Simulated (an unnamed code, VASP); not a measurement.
# SnS2 in two plane-wave programs, part 2 of 2

Aim: how closely do two programs agree when they are given the same cell, functional and k mesh? The cell is taken from a series of runs on this material, whose earlier steps may have relaxed, scaled, displaced or heated it; both programs get it as it stands.

VASP 6.6.1 and the unnamed code.

So far: Starting point; VASP: dielectric response, LDA.

## 3. The unnamed code: dielectric response, LDA

Level of this step: the unnamed code beside VASP: Kohn-Sham DFT, plane waves, LDA (unnamed code).

The unnamed code runs on its PAW soft_1 files.

The same cell, functional (in two slightly different forms) and mesh now go to the unnamed code, which takes its cutoff from its data sets.

input.yaml

```yaml
crystal:
  lattice:
    - [3.6758468805, 0.0, 0.0]
    - [-1.8379234402, 3.1833767789, 0.0]
    - [0.0, 0.0, 12.33894862]
  atoms:
    - { symbol: Sn, position: [0.33333333, 0.66666667, 0.62501007] }
    - { symbol: Sn, position: [0.66666667, 0.33333333, 0.12501007] }
    - { symbol: S, position: [0.66666667, 0.33333333, 0.74340412] }
    - { symbol: S, position: [0.33333333, 0.66666667, 0.24340412] }
    - { symbol: S, position: [0.0, 0.0, 0.00658781] }
    - { symbol: S, position: [0.0, 0.0, 0.50658781] }
kpoints:
  mp_grid: { grid: [6, 6, 2] }
hamiltonian:
  xc: lda
  pseudopotentials: { kind: paw, paw: { folder: soft_1 }, xc_functional: pbe }
scf:
  occupations: { method: fixed }
dielectric: {}
```

On the command line:

```console
dft run input.yaml --threads 4 --pin off --max-ram 138240MiB --backend cuda --events-out ev --progress --plain --runs-dir out --devices 1 --max-vram 26GiB
```

Numbers of over 12 decimals in the logs are rounded to 6 here.

Output:

```text
GPUs: using 1 of 1 available (devices: 1).
Engine: dft, x86_64-unknown-linux-gnu
Pseudopotentials: kind: paw
Pseudopotential: Sn, paw, valence charge 14, recommended cutoff 420 eV (normal), soft_1/Sn.paw
Pseudopotential: S, paw, valence charge 6, recommended cutoff 420 eV (normal), soft_1/S.paw
Functional definition: SPW92
  exchange = slater_x
  correlation = pw_c
device memory: the entry about to start is reckoned to put 1.6 GiB on a device that reports 26.9 GiB free (of which the cap on the GPU budget leaves the run 26.0 GiB)
GPU FFT provider: cuFFT
GPU libraries: cuBLAS 13.8.2, cuFFT 12.4.0, cuSOLVER 12.3.4
Crystal: 6 atoms, lattice volume = 144.386 Å³
Basis set: ecut = 420 eV, 2837 PW (Γ), exchange–correlation on 50×50×180 points (8 copies of the dense FFT grid, shifted against one another)
Bands: 32, of which v1, the nominal top of the filled ones, is band 26 counted from 1 (25 counted from 0)
Symmetry: 12 space group operations
k-points: 26 of 72 (irreducible under 2 space group operations, time reversal used)
Non-local potential: Sn, projectors of the file, l = 0: 2, l = 1: 2, l = 2: 2, l = 3: 1
Non-local potential: S, projectors of the file, l = 0: 2, l = 1: 2, l = 2: 1
PAW form: soft (Blöchl's): semilocal exchange-correlation on the pseudo side does not see the compensation charge
PAW frozen core: Sn, regenerated for the run's functional, and the local potential with it (the file was generated under x = pbe(κ = 0.804, μ = 0.219515), c = pbe(β = 0.066725))
PAW frozen core: S, regenerated for the run's functional, and the local potential with it (the file was generated under x = pbe(κ = 0.804, μ = 0.219515), c = pbe(β = 0.066725))
PAW one-centre angular grid: Sn, 590 points (default); XC on 64 Gauss nodes
PAW one-centre angular grid: S, 110 points (default); XC on 64 Gauss nodes
Initial density: superposition of atomic densities (chi_scale 0.1, normalization cell, long waves kept (reshape's long-wave potential 0.10 eV rms))
Initial wavefunctions: pseudopotential atomic-orbital guess
GPU buffer pool allocated for 56250 grid points (all kernels)
GPU transforms: local potential and band sums: pruned to the plane-wave sphere, on 25×25×90
Functional: x = slater, c = lda
SCF iter   1: F=—  HF=-15240.136561 eV  |F-HF|=—  |Δ(HF+E_count)|=         —  Δρ=2.89e-2  dr2=1.66e0  ethr=3.10e-3  ⟨swp⟩=5.0  Hψ=3481  notcnv=0  defer=104
preconditioner: auto → Resta (q_TF=auto, 2.301 Å⁻¹)  ε∞=3.1  [insulator: Δε(μ)=1.400 eV  Ē_g=15.520 eV  n_scr=38 (ndim 8)  ℏωp=22.3 eV  f_vac=0.025  ε∞_Penn≈3.1]
SCF iter   2: F=—  HF=-15239.693580 eV  |F-HF|=—  |Δ(HF+E_count)|=   4.43e-1  Δρ=1.45e-2  dr2=3.19e-1  ethr=3.10e-3  ⟨swp⟩=2.2  Hψ=1146  notcnv=0  defer=104
SCF iter   3: F=—  HF=-15239.623083 eV  |F-HF|=—  |Δ(HF+E_count)|=   7.05e-2  Δρ=3.05e-3  dr2=1.20e-2  ethr=6.14e-4  ⟨swp⟩=2.7  Hψ=1176  notcnv=0  defer=104
SCF iter   4: F=—  HF=-15239.622457 eV  |F-HF|=—  |Δ(HF+E_count)|=   6.27e-4  Δρ=1.01e-3  dr2=2.60e-3  ethr=2.30e-5  ⟨swp⟩=3.9  Hψ=1909  notcnv=0  defer=104
SCF iter   5: F=—  HF=-15239.621441 eV  |F-HF|=—  |Δ(HF+E_count)|=   1.02e-3  Δρ=3.12e-4  dr2=3.13e-4  ethr=5.01e-6  ⟨swp⟩=2.5  Hψ=1483  notcnv=0  defer=104
SCF iter   6: F=—  HF=-15239.621455 eV  |F-HF|=—  |Δ(HF+E_count)|=   1.39e-5  Δρ=2.05e-4  dr2=1.46e-4  ethr=6.02e-7  ⟨swp⟩=2.7  Hψ=1443  notcnv=0  defer=104
SCF iter   7: F=—  HF=-15239.621402 eV  |F-HF|=—  |Δ(HF+E_count)|=   5.23e-5  Δρ=9.77e-5  dr2=2.84e-5  ethr=2.80e-7  ⟨swp⟩=2.0  Hψ=961  notcnv=0  defer=87
SCF iter   8: F=—  HF=-15239.621397 eV  |F-HF|=—  |Δ(HF+E_count)|=   5.69e-6  Δρ=1.67e-5  dr2=8.92e-7  ethr=5.47e-8  ⟨swp⟩=2.1  Hψ=1089  notcnv=0  defer=68
SCF iter   9: F=—  HF=-15239.621467 eV  |F-HF|=—  |Δ(HF+E_count)|=   6.99e-5  Δρ=4.11e-6  dr2=6.32e-8  ethr=1.72e-9  ⟨swp⟩=3.0  Hψ=1295  notcnv=0  defer=59
SCF iter  10: F=—  HF=-15239.621467 eV  |F-HF|=—  |Δ(HF+E_count)|=   5.15e-9  Δρ=9.17e-7  dr2=1.56e-9  ethr=1.22e-10  ⟨swp⟩=2.5  Hψ=1195  notcnv=0  defer=59
SCF iter  11: F=-15239.621467 eV  HF=-15239.621467 eV  |F-HF|=1.82e-11  |Δ(HF+E_count)|=  5.57e-10  Δρ=1.68e-7  dr2=5.45e-11  ethr=1.00e-12  ⟨swp⟩=10.7  Hψ=4187  notcnv=0
SCF 1 converged in 11 iterations: F = -15239.621467 eV  dr2 = 5.45e-11
  greatest PAW one-centre occupation: 0.994 electrons in one spin orbital (limit 2), on the Sn atom at site 1 (counted from 0), in its partial waves of l = 2
the response reads at least the filled bands of the reference SCF and the lowest empty band at each k-point, and that SCF's band table does not vouch for those bands. The notice of the band table in this run's record says why
device memory: the entry about to start is reckoned to put 0.1 GiB (of the 0.1 GiB reckoned in all, the device holds 0.1 GiB already) on a device that reports 24.8 GiB free
device memory: the entry about to start is reckoned to put 1.8 GiB (of the 1.9 GiB reckoned in all, the device holds 0.1 GiB already) on a device that reports 24.8 GiB free
DFPT response loops at Γ: preconditioner auto → Resta (q_TF=auto, 2.301 Å⁻¹)  ε∞=7.0 (no band partly filled); β = 1.00, the filter's whole step (`scf.mixing.beta` (0.50) is not read by the response loops at its default; to damp them type it under 1.00, their step now; it binds the ground state too); Broyden in place of MSR1
── the response to a field inside a basis, on 12×12×4 k-points: an SCF that follows is theirs, and a resumed run solves both again ──
device memory: the entry about to start is reckoned to put 0.6 GiB on a device that reports 26.7 GiB free (of which the cap on the GPU budget leaves the run 25.9 GiB)
GPU FFT provider: cuFFT
GPU libraries: cuBLAS 13.8.2, cuFFT 12.4.0, cuSOLVER 12.3.4
Bands: 27, of which v1, the nominal top of the filled ones, is band 26 counted from 1 (25 counted from 0)
k-points: 84 of 576 (irreducible under 4 space group operations, time reversal used)
Initial density: handed on by an earlier stage of this run
Initial wavefunctions: pseudopotential atomic-orbital guess (no wavefunctions were taken with the density)
GPU buffer pool allocated for 56250 grid points (all kernels)
GPU transforms: band sums: pruned to the plane-wave sphere, on 25×25×90
Eigensolver: Dense (84 Hₖ)
SCF iter   1: F=—  HF=-15239.533333 eV  |F-HF|=—  |Δ(HF+E_count)|=         —  Δρ=3.05e-4  dr2=8.65e-5  ethr=1.00e-1
preconditioner: auto → Resta (q_TF=auto, 2.301 Å⁻¹)  ε∞=3.9  [insulator: Δε(μ)=1.287 eV  Ē_g=13.168 eV  n_scr=38 (ndim 8)  ℏωp=22.3 eV  f_vac=0.040  ε∞_Penn≈3.9]
SCF iter   2: F=—  HF=-15239.533325 eV  |F-HF|=—  |Δ(HF+E_count)|=   7.18e-6  Δρ=1.68e-4  dr2=2.46e-5  ethr=1.66e-7
SCF iter   3: F=—  HF=-15239.533325 eV  |F-HF|=—  |Δ(HF+E_count)|=   2.57e-7  Δρ=2.86e-5  dr2=1.48e-6  ethr=4.73e-8
SCF iter   4: F=-15239.533325 eV  HF=-15239.533325 eV  |F-HF|=2.86e-8  |Δ(HF+E_count)|=   1.52e-7  Δρ=6.81e-6  dr2=6.51e-8  ethr=2.85e-9
SCF 1 converged in 4 iterations: F = -15239.533325 eV  dr2 = 6.51e-8
device memory: the entry about to start is reckoned to put 0.1 GiB (of the 0.4 GiB reckoned in all, the device holds 0.3 GiB already) on a device that reports 26.2 GiB free (of which the cap on the GPU budget leaves the run 25.8 GiB)
device memory: the entry about to start is reckoned to put 3.3 GiB on a device that reports 24.4 GiB free
DFPT response loops at Γ: preconditioner auto → Resta (q_TF=auto, 2.301 Å⁻¹)  ε∞=6.8 (no band partly filled); β = 1.00, the filter's whole step (`scf.mixing.beta` (0.50) is not read by the response loops at its default; to damp them type it under 1.00, their step now; it binds the ground state too); Broyden in place of MSR1
SCF converged after 11 iterations
Free energy (F): -15239.621467 eV
Harris-Foulkes:  -15239.621467 eV  (|F-HF|=1.82e-11)
Internal energy: -15239.621467 eV  (E = F + TS)
E sigma→0 (E₀):  -15239.621467 eV
Fermi energy:    5.398163 eV
--- Per-component energies (eV) ---
  E_band       = -286.924683
  E_kinetic    = 760.996439
  E_local      = -3855.932569  (includes V_loc(G=0)·N_el)
  E_nonlocal   = 442.165428
  E_hartree    = 1777.590937
  E_xc         = -600.141566
  E_vxc        = -491.024380  (∫ρ·V_xc dr)
  E_paw        = -10762.749999  (= ΣΔE_a)
  E_vpaw       = -698.311720  (= ΣTr[D̂ρ^β])
  E_aug_tail   = 0.000556  (compensation charges beyond the density's cutoff)
  E_ewald      = -3003.013266
  E_core_change = 1.462573  (= ΣΔE_core)
  E_smearing   = -0.000000  (= −TS)
  E_closure    = -0.000000  (closes the sum)
  Σ components = -15239.621467   (vs F -15239.621467, Δ=0.00e0)
--- Band table (eV; the first three rows and the last of 26) ---
  k-point 0: bands = [... 22 lower, 5.1897, 5.2649, 5.2649, 5.3484, 7.1626, 8.1825, 8.9065, 8.9878, ... 2 higher]
  k-point 1: bands = [... 22 lower, 5.2300, 5.2300, 5.2300, 5.2300, 7.7708, 7.7708, 8.9464, 8.9464, ... 2 higher]
  k-point 2: bands = [... 22 lower, 4.3551, 5.2677, 5.3497, 5.3928, 8.1045, 8.2239, 9.7028, 10.0125, ... 2 higher]
  k-point 25: bands = [... 22 lower, 4.4219, 4.4219, 5.0894, 5.0894, 7.7112, 7.7112, 10.8693, 10.8693, ... 2 higher]
--- Dielectric response (ions clamped): 3 representative field directions + reference, inside a basis on a mesh of 576 k-points (Σ response iterations 18) ---
  ε∞ (high-frequency dielectric tensor):
        8.399098     0.000000     0.000000
        0.000000     8.399098    -0.000000
        0.000000    -0.000000     5.177203
  Born effective charges Z* (e; rows j = field, columns β = displacement):
    site 0:
         4.90061    0.00000    0.00000
         0.00000    4.90061    0.00000
        -0.00000    0.00000    1.50791
    site 1:
         4.90061    0.00000    0.00000
         0.00000    4.90061   -0.00000
         0.00000   -0.00000    1.50791
    site 2:
        -2.46006   -0.00000    0.00000
        -0.00000   -2.46006   -0.00000
         0.00000   -0.00000   -0.74142
    site 3:
        -2.46006   -0.00000   -0.00000
         0.00000   -2.46006    0.00000
        -0.00000    0.00000   -0.74142
    site 4:
        -2.44054   -0.00000   -0.00000
        -0.00000   -2.44054    0.00000
        -0.00000    0.00000   -0.76648
    site 5:
        -2.44054   -0.00000    0.00000
        -0.00000   -2.44054   -0.00000
        -0.00000   -0.00000   -0.76648
  Z* charge neutrality: 1.431e-2 e pre-enforcement
  solved inside a basis spanned on kpoints, on 12×12×4 k-points, its susceptibility summed on 18×18×6: ε∞ is read to err by 4.6e-2, Z* by 2.4e-2 e (field_mesh: kpoints solves on kpoints); Z* is corrected for what the basis lacks
```

Wall time 43 s (1 × NVIDIA H100 80GB HBM3 (shared by up to 3 runs) with 4 threads of AMD EPYC 7R13 (Zen 3), shared host); peak memory 2.5 GiB.

## 4. Differences

Known differences besides the potentials themselves: the two LDA forms differ slightly; fixed occupations in the unnamed code, narrow Gaussian smearing in VASP; VASP's response is taken on the typed mesh, the unnamed code refines its own for the field response alone; the cutoff is 420 eV in the unnamed code and 400 eV in VASP; VASP's log shows a relativistic correction to its local exchange, the unnamed code's none. Total energies have different zeros and are not compared.

Both answers:

| quantity | unnamed code | VASP | difference |
| --- | --- | --- | --- |
| ε∞ xx | 8.40 | 8.83 | -4.87 % |
| ε∞ yy | 8.40 | 8.83 | -4.87 % |
| ε∞ zz | 5.18 | 5.27 | -1.70 % |
| Born charge of Sn1 (mean of the diagonal) (e) | 3.77 | 3.83 | -0.06 |
| Born charge of S3 (mean of the diagonal) (e) | -1.89 | -1.91 | +0.02 |

## 5. Outcome

```
difference in ε∞ xx (dielectric response, LDA) : -4.9 %
```

**Reading.** The difference in ε∞ xx is -4.9 % (dielectric response, LDA), at about the 5 % picked in this series as the mark of a large difference. How closely two codes agree says nothing of how well the functional describes the real material.

[Lines on the potential files, build, host, timing and source positions are cut from VASP's logs without a mark.]

[Logs are printed without paths, hosts, clocks, repeated set-up lines and the standing remarks that a program may print on its own settings, such as how far it seeks lower states.]

[Hosts, paths, dates, database ids (printed as entryN), source tags and the programs' standing remarks are cut or masked in the printed files.]

[VASP runs that did not converge can be left out without a line of their own.]
